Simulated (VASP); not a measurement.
# Gap, carriers and strain in CdCl2, part 3 of 3

Aim: the gap of CdCl2, the masses at its band edges and their response to strain. The start is a computed cell from the Materials Project.

VASP 6.6.1, plane waves and PAW; the level of theory is named at each step.

So far, least gap on mesh and path (eV): step 3 (bands on a dense mesh) 3.40; step 8 (k-mesh 8×8×6, points per path segment 16) 3.40; step 10 (k-mesh 8×8×6, points per path segment 16, strain hydrostatic …) 3.42; step 14 (k-mesh 8×8×6, points per path segment 16, strain along x -0.5 %) 3.42; step 18 (k-mesh 8×8×6, points per path segment 16, strain along y -0.5 %) 3.42.

### 20. Bands of the strained cell

File INCAR:

```
SYSTEM = CdCl2
PREC = Accurate
ENCUT = 400
EDIFF = 1E-06
NELM = 100
ISMEAR = 0
SIGMA = 0.02
LREAL = .FALSE.
ALGO = Normal
GGA = CA
NBANDS = 26
LORBIT = 11
LWAVE = .FALSE.
LCHARG = .FALSE.
KPAR = 4
ISIF = 2
```

File POSCAR:

```
CdCl2
1.0
    3.8576180000      0.0000000000      0.0000000000
    1.9161800000      3.3651168750      0.0000000000
    0.6446740000      0.4734514800      6.1654530000
Cd Cl
1 2
Direct
    0.5000000000      0.5000000000      0.0000000000
    0.8118926155      0.8022137897      0.2232243885
    0.1881073845      0.1977862103      0.7767756115
```

File KPOINTS:

```
Automatic mesh
0
Gamma
8 8 6
0 0 0
```

File KPOINTS_OPT:

```
Line mode
16
Line-mode
Reciprocal
  0.00000000   0.00000000   0.50000000 X
  0.00000000   0.00000000   0.00000000 GAMMA

  0.00000000   0.00000000   0.00000000 GAMMA
  0.50000000   0.00000000   0.00000000 Y

  0.50000000   0.00000000   0.50000000 L
  0.00000000   0.00000000   0.00000000 GAMMA

  0.00000000   0.00000000   0.00000000 GAMMA
  0.00000000   0.50000000   0.00000000 Z

  0.00000000   0.50000000   0.50000000 N
  0.00000000   0.00000000   0.00000000 GAMMA

  0.00000000   0.00000000   0.00000000 GAMMA
  0.50000000   0.50000000   0.00000000 M

  0.50000000   0.50000000   0.50000000 R
  0.00000000   0.00000000   0.00000000 GAMMA
```

PAW data sets: Cd and Cl (LDA family, release 64).

The run is started by

```console
mpirun -np 4 vasp_std
```

It took 35 s on 4 MPI ranks of Intel Xeon 6975P-C (Granite Rapids), shared host; peak memory 1.8 GiB.

Electronic bands along the path, in eV, zero at the valence-band top; v1 is the highest filled band, c1 the lowest empty one:

```csv
point,v4,v3,v2,v1,c1,c2,c3,c4
X,-0.75,-0.68,-0.09,-0.05,4.25,5.79,8.87,8.92
0.53 of the way,-0.69,-0.59,-0.10,-0.08,3.77,5.90,8.86,8.95
Γ,-0.67,-0.25,-0.14,-0.07,3.39,5.94,8.87,9.00
0.47 of the way,-1.13,-1.00,-0.21,-0.08,4.68,6.91,7.97,9.58
Y,-1.66,-1.46,-0.30,-0.07,4.82,6.99,9.04,9.67
jump to L,-1.63,-1.07,-0.18,-0.07,4.58,6.66,9.41,9.41
0.47 of the way,-1.23,-1.09,-0.18,-0.09,4.91,6.55,8.45,9.62
Γ,-0.67,-0.25,-0.14,-0.07,3.39,5.94,8.87,9.00
0.53 of the way,-1.22,-1.16,-0.23,-0.06,4.84,6.93,8.22,9.69
Z,-1.64,-1.44,-0.35,-0.05,4.85,7.07,9.08,9.69
jump to N,-1.60,-1.11,-0.15,-0.05,4.59,6.65,9.38,9.44
0.47 of the way,-1.21,-1.09,-0.15,-0.08,4.90,6.57,8.40,9.66
Γ,-0.67,-0.25,-0.14,-0.07,3.39,5.94,8.87,9.00
0.53 of the way,-1.26,-1.08,-0.11,-0.07,4.78,6.67,8.28,9.58
M,-1.71,-1.43,-0.05,-0.02,4.64,6.67,8.64,9.53
jump to R,-1.62,-1.09,-0.39,-0.18,4.72,7.03,8.99,9.81
0.47 of the way,-1.20,-1.07,-0.35,-0.16,4.73,7.13,8.22,9.44
Γ,-0.67,-0.25,-0.14,-0.07,3.39,5.94,8.87,9.00
```

Of the projections kept (Cd, Cl), the largest for each band there; the rest of the weight can lie on other orbitals:

```csv
point,v4,v3,v2,v1,c1,c2,c3,c4
X,Cl 0.97,Cl 0.97,Cl 0.85,Cl 0.85,Cl 0.53,Cd 0.57,Cd 0.93,Cd 0.93
Γ,Cl 0.97,Cl 0.99,Cl 0.85,Cl 0.85,Cd 0.52,Cd 0.70,Cd 0.91,Cd 0.92
Y,Cl 0.93,Cl 0.95,Cl 0.88,Cl 0.87,Cd 0.63,Cd 0.58,Cd 0.54,Cd 0.68
L,Cl 0.93,Cl 0.95,Cl 0.88,Cl 0.88,Cd 0.64,Cd 0.53,Cd 0.83,Cd 0.77
Γ,Cl 0.97,Cl 0.99,Cl 0.85,Cl 0.85,Cd 0.52,Cd 0.70,Cd 0.91,Cd 0.92
Z,Cl 0.93,Cl 0.95,Cl 0.88,Cl 0.87,Cd 0.62,Cd 0.57,Cd 0.54,Cd 0.67
```

Between step 8 and this run (strain along y 0.5 %) the value for the least gap on mesh and path moves from 3.40 eV to 3.39 eV.

### 21. Strained cell, atoms relaxed

INCAR: that of step 20 with these lines changed.

```diff
@@ -10,3 +10,3 @@
 GGA = CA
-NBANDS = 26
+NBANDS = 19
 LORBIT = 11
@@ -15,2 +15,5 @@
 KPAR = 4
+IBRION = 2
+NSW = 30
 ISIF = 2
+EDIFFG = -0.003
```

File POSCAR:

```
CdCl2
1.0
    3.8576180000      0.0000000000      0.0000000000
    1.9161800000      3.3483750000      0.0000000000
    0.6446740000      0.4710960000      6.1346257350
Cd Cl
1 2
Direct
    0.5000000000      0.5000000000      0.0000000000
    0.8119801272      0.8019492621      0.2241240807
    0.1880198728      0.1980507379      0.7758759193
```

KPOINTS is that of step 20.

The run is started by

```console
mpirun -np 4 vasp_std
```

Elapsed: 36 s, on 4 MPI ranks; peak memory 1.2 GiB; 2.3 min of CPU time.

### 22. Bands of the strained cell

INCAR: that of step 21 with these lines changed.

```diff
@@ -10,3 +10,3 @@
 GGA = CA
-NBANDS = 19
+NBANDS = 26
 LORBIT = 11
@@ -15,5 +15,2 @@
 KPAR = 4
-IBRION = 2
-NSW = 30
 ISIF = 2
-EDIFFG = -0.003
```

File POSCAR:

```
CdCl2
1.0
    3.8576180000      0.0000000000      0.0000000000
    1.9161800000      3.3483750000      0.0000000000
    0.6446740000      0.4710960000      6.1346257350
Cd Cl
1 2
Direct
    0.5000000000      0.5000000000      0.0000000000
    0.8117241759      0.8019340621      0.2251962332
    0.1882758241      0.1980659379      0.7748037668
```

KPOINTS is that of step 21.

KPOINTS_OPT is that of step 20.

The run is started by

```console
mpirun -np 4 vasp_std
```

It took 33 s on 4 MPI ranks; peak memory 1.8 GiB.

The run ends at a pressure of -1.85 GPa, with forces up to 0.0022 eV/Å.

### 23. Strained cell, atoms relaxed

INCAR: that of step 22 with these lines changed.

```diff
@@ -10,3 +10,3 @@
 GGA = CA
-NBANDS = 26
+NBANDS = 19
 LORBIT = 11
@@ -15,2 +15,5 @@
 KPAR = 4
+IBRION = 2
+NSW = 30
 ISIF = 2
+EDIFFG = -0.003
```

File POSCAR:

```
CdCl2
1.0
    3.8576180000      0.0000000000      0.0000000000
    1.9161800000      3.3483750000      0.0000000000
    0.6446740000      0.4710960000      6.1962802650
Cd Cl
1 2
Direct
    0.5000000000      0.5000000000      0.0000000000
    0.8119801272      0.8019492621      0.2241240807
    0.1880198728      0.1980507379      0.7758759193
```

KPOINTS is that of step 22.

The run is started by

```console
mpirun -np 4 vasp_std
```

Elapsed: 35 s, on 4 MPI ranks; peak memory 1.2 GiB.

### 24. Bands of the strained cell

INCAR: that of step 23 with these lines changed.

```diff
@@ -10,3 +10,3 @@
 GGA = CA
-NBANDS = 19
+NBANDS = 26
 LORBIT = 11
@@ -15,5 +15,2 @@
 KPAR = 4
-IBRION = 2
-NSW = 30
 ISIF = 2
-EDIFFG = -0.003
```

File POSCAR:

```
CdCl2
1.0
    3.8576180000      0.0000000000      0.0000000000
    1.9161800000      3.3483750000      0.0000000000
    0.6446740000      0.4710960000      6.1962802650
Cd Cl
1 2
Direct
    0.5000000000      0.5000000000      0.0000000000
    0.8119455698      0.8021943993      0.2230355765
    0.1880544302      0.1978056007      0.7769644235
```

KPOINTS is that of step 23.

KPOINTS_OPT is that of step 22.

The run is started by

```console
mpirun -np 4 vasp_std
```

Elapsed: 37 s, on 4 MPI ranks; peak memory 1.8 GiB.

The run ends at a pressure of -1.85 GPa, with forces up to 0.0032 eV/Å.

### 25. Deformation of the gap

This step: gap under strain, LDA; plane waves and PAW (VASP 6.6.1).

The slopes are differences of the gaps above.

No new run; the numbers come from the runs before.

Linear strain along the axis, or along all three; slopes differ where strain splits an edge or moves it to another point. Gap under strain:

```csv
strain,gap at -0.5 % (eV),gap unstrained (eV),gap at +0.5 % (eV),slope under compression (eV per unit strain),slope under tension (eV per unit strain)
hydrostatic,3.421,3.405,3.388,-3.2,-3.4
along x,3.422,3.405,3.389,-3.38,-3.26
along y,3.42,3.405,3.39,-3,-2.86
along z,3.391,3.405,3.418,2.82,2.68
```

### 26. Orbitals for bands with HSE06

This step: PBE; plane waves and PAW (Cd, Cl) (VASP 6.6.1).

The hybrid starts from PBE orbitals, which saves many expensive cycles.

File INCAR:

```
SYSTEM = CdCl2
PREC = Accurate
ENCUT = 400
EDIFF = 1E-05
NELM = 100
ISMEAR = 0
SIGMA = 0.02
LREAL = .FALSE.
ALGO = Normal
GGA = PE
NBANDS = 19
LORBIT = 11
LWAVE = .TRUE.
LCHARG = .FALSE.
KPAR = 4
```

File POSCAR:

```
CdCl2
1.0
    3.8576180000      0.0000000000      0.0000000000
    1.9161800000      3.3483750000      0.0000000000
    0.6446740000      0.4710960000      6.1654530000
Cd Cl
1 2
Direct
    0.5000000000      0.5000000000      0.0000000000
    0.8119801272      0.8019492621      0.2241240807
    0.1880198728      0.1980507379      0.7758759193
```

File KPOINTS:

```
Automatic mesh
0
Gamma
4 4 4
0 0 0
```

The run is started by

```console
mpirun -np 4 vasp_std
```

The job ended after 5.6 s (4 MPI ranks; peak memory 0.73 GiB).

The PAW data sets were made with LDA, a small mismatch for this functional.

A gap read on the k-mesh alone can miss the band edges.

Numbers from this step:

- bands: 19
- irreducible k-points: 36
- free energy (TOTEN): -7.635 eV
- Fermi energy: -0.681 eV
- pressure: 2.584 GPa
- valence top at k: 0.25, 0.5, 0.25
- gap on the k-mesh: 3.727 eV
- least direct gap on the k-mesh: 3.790 eV

Force by atom:

```csv
atom,x (eV/Å),y (eV/Å),z (eV/Å),size
Cd1,0.000,0.000,0.000,0.000
Cl2,0.001,0.007,0.447,0.447
Cl3,-0.001,-0.007,-0.447,0.447
```

At this level the gap is 3.73 eV on the k-mesh of the self-consistent run, which can miss the band edges.

### 27. Bands with HSE06

This step: HSE06; plane waves and PAW (Cd, Cl) (VASP 6.6.1).

A quarter of screened exact exchange corrects much of the semilocal gap error; its cost forces a coarser mesh.

File INCAR:

```
SYSTEM = CdCl2
PREC = Accurate
ENCUT = 400
EDIFF = 1E-06
NELM = 100
ISMEAR = 0
SIGMA = 0.02
LREAL = .FALSE.
ALGO = Normal
LHFCALC = .TRUE.
AEXX = 0.25
GGA = PE
HFSCREEN = 0.2
LASPH = .TRUE.
NBANDS = 19
PRECFOCK = Fast
LORBIT = 11
LWAVE = .FALSE.
LCHARG = .FALSE.
KPAR = 4
ISIF = 2
```

POSCAR is that of step 26.

KPOINTS is that of step 26.

KPOINTS_OPT: that of step 24 with these lines changed.

```diff
@@ -1,3 +1,3 @@
 Line mode
-16
+8
 Line-mode
```

The WAVECAR or CHGCAR of an earlier step is read.

The run is started by

```console
mpirun -np 4 vasp_std
```

The job ended after 5.8 min (4 MPI ranks; peak memory 1.4 GiB).

The k-mesh is coarse for exact exchange; levels may shift by about 0.1 eV on a finer one.

Numbers from this step:

| Property | Result |
| --- | --- |
| SCF cycles | 8 |
| free energy (TOTEN) | -9.807 eV |
| Fermi energy | -1.632 eV |
| pressure | 1.447 GPa |
| least gap on mesh and path | 5.153 eV |
| least direct gap on mesh and path | 5.211 eV |

The electronic bands at the labelled points (eV, zero at the valence-band top; v1 is the highest filled band, c1 the lowest empty one):

```csv
point,v4,v3,v2,v1,c1,c2,c3,c4
X,-0.72,-0.65,-0.08,-0.03,6.02,7.54,10.75,10.77
0.57 of the way,-0.66,-0.53,-0.08,-0.07,5.47,7.66,10.75,10.81
Γ,-0.63,-0.24,-0.13,-0.06,5.15,7.69,10.75,10.86
0.57 of the way,-1.28,-1.22,-0.22,-0.05,6.70,8.65,10.27,11.53
Y,-1.66,-1.50,-0.31,-0.05,6.62,8.75,10.71,11.52
jump to L,-1.63,-1.11,-0.18,-0.06,6.36,8.39,11.03,11.22
0.43 of the way,-1.27,-1.14,-0.17,-0.07,6.75,8.30,10.43,11.44
Γ,-0.63,-0.24,-0.13,-0.06,5.15,7.69,10.75,10.86
0.57 of the way,-1.29,-1.22,-0.24,-0.04,6.70,8.69,10.26,11.54
Z,-1.66,-1.47,-0.36,-0.04,6.63,8.81,10.75,11.51
jump to N,-1.62,-1.13,-0.15,-0.05,6.35,8.35,11.01,11.25
0.57 of the way,-1.07,-0.89,-0.17,-0.06,6.45,8.48,9.78,11.41
Γ,-0.63,-0.24,-0.13,-0.06,5.15,7.69,10.75,10.86
0.43 of the way,-1.08,-0.83,-0.14,-0.06,6.32,8.55,9.71,11.38
M,-1.71,-1.47,-0.04,-0.02,6.42,8.43,10.29,11.38
jump to R,-1.61,-1.11,-0.41,-0.16,6.51,8.78,10.73,11.46
0.57 of the way,-1.03,-0.86,-0.32,-0.13,6.33,8.79,9.70,11.42
Γ,-0.63,-0.24,-0.13,-0.06,5.15,7.69,10.75,10.86
```

Of the projections kept (Cd, Cl), the largest for each band there; the rest of the weight can lie on other orbitals:

```csv
point,v4,v3,v2,v1,c1,c2,c3,c4
X,Cl 0.97,Cl 0.97,Cl 0.87,Cl 0.87,Cd 0.51,Cd 0.58,Cd 0.94,Cd 0.94
Γ,Cl 0.97,Cl 0.99,Cl 0.87,Cl 0.87,Cd 0.55,Cd 0.70,Cd 0.92,Cd 0.93
Y,Cl 0.93,Cl 0.96,Cl 0.90,Cl 0.89,Cd 0.68,Cd 0.58,Cd 0.55,Cd 0.69
L,Cl 0.93,Cl 0.96,Cl 0.90,Cl 0.89,Cd 0.69,Cd 0.54,Cd 0.82,Cd 0.82
Γ,Cl 0.97,Cl 0.99,Cl 0.87,Cl 0.87,Cd 0.55,Cd 0.70,Cd 0.92,Cd 0.93
Z,Cl 0.93,Cl 0.96,Cl 0.90,Cl 0.89,Cd 0.68,Cd 0.58,Cd 0.55,Cd 0.71
```

Force by atom:

```csv
atom,x (eV/Å),y (eV/Å),z (eV/Å),size
Cd1,0.000,0.000,0.000,0.000
Cl2,0.000,0.006,0.284,0.284
Cl3,0.000,-0.006,-0.284,0.284
```

At this level the gap is 5.15 eV. The largest force, 0.28 eV/Å, shows that the atoms would still move at this level, mesh and basis.

### 28. Summary of results

```yaml
gap_lda: 3.40 eV
gap_with_spin_orbit_coupling: 3.40 eV
gap_hse06_without_spin_orbit_coupling: 5.15 eV
electron_masses_over_edge_bands_and_x_y_z_with_spin_orbit_coupling: 0.34 to 0.47 electron masses
hole_masses_over_edge_bands_and_x_y_z_with_spin_orbit_coupling: 1.2 to 4.1 electron masses
mean_electronic_dielectric_constant: 3.32
```

In words: In this P-1 structure, which need not be the stable phase, the LDA gap is 3.40 eV and indirect; the smallest direct gap is 3.47 eV. Spin-orbit coupling changes the gap by +0.00 eV. HSE06, on a coarser mesh, gives 5.15 eV, 1.75 eV more. The two step lengths give masses within 2 % of each other, so the edges are near parabolic along x, y and z; other directions were not tested. An edge lies off the Cartesian axes of reciprocal space, where x, y and z need not be principal axes, so masses along them can mix longitudinal and transverse values. Stretching all axes by 0.5 % moves the gap by -17 meV. Where a small direct gap sets a mass, a semilocal functional that makes the gap too small makes the mass too light; phonons, excitons and temperature are left out.

[Lines on the potential files, build, host, timing and source positions are cut from VASP's logs without a mark.]

[Logs are printed without paths, hosts, clocks, repeated set-up lines and the standing remarks that a program may print on its own settings, such as how far it seeks lower states.]

[Hosts, paths, dates, database ids (printed as entryN), source tags and the programs' standing remarks are cut or masked in the printed files.]

[In band tables of VASP the shares of atoms and orbitals are scaled to a sum of 1 inside the atoms' spheres.]
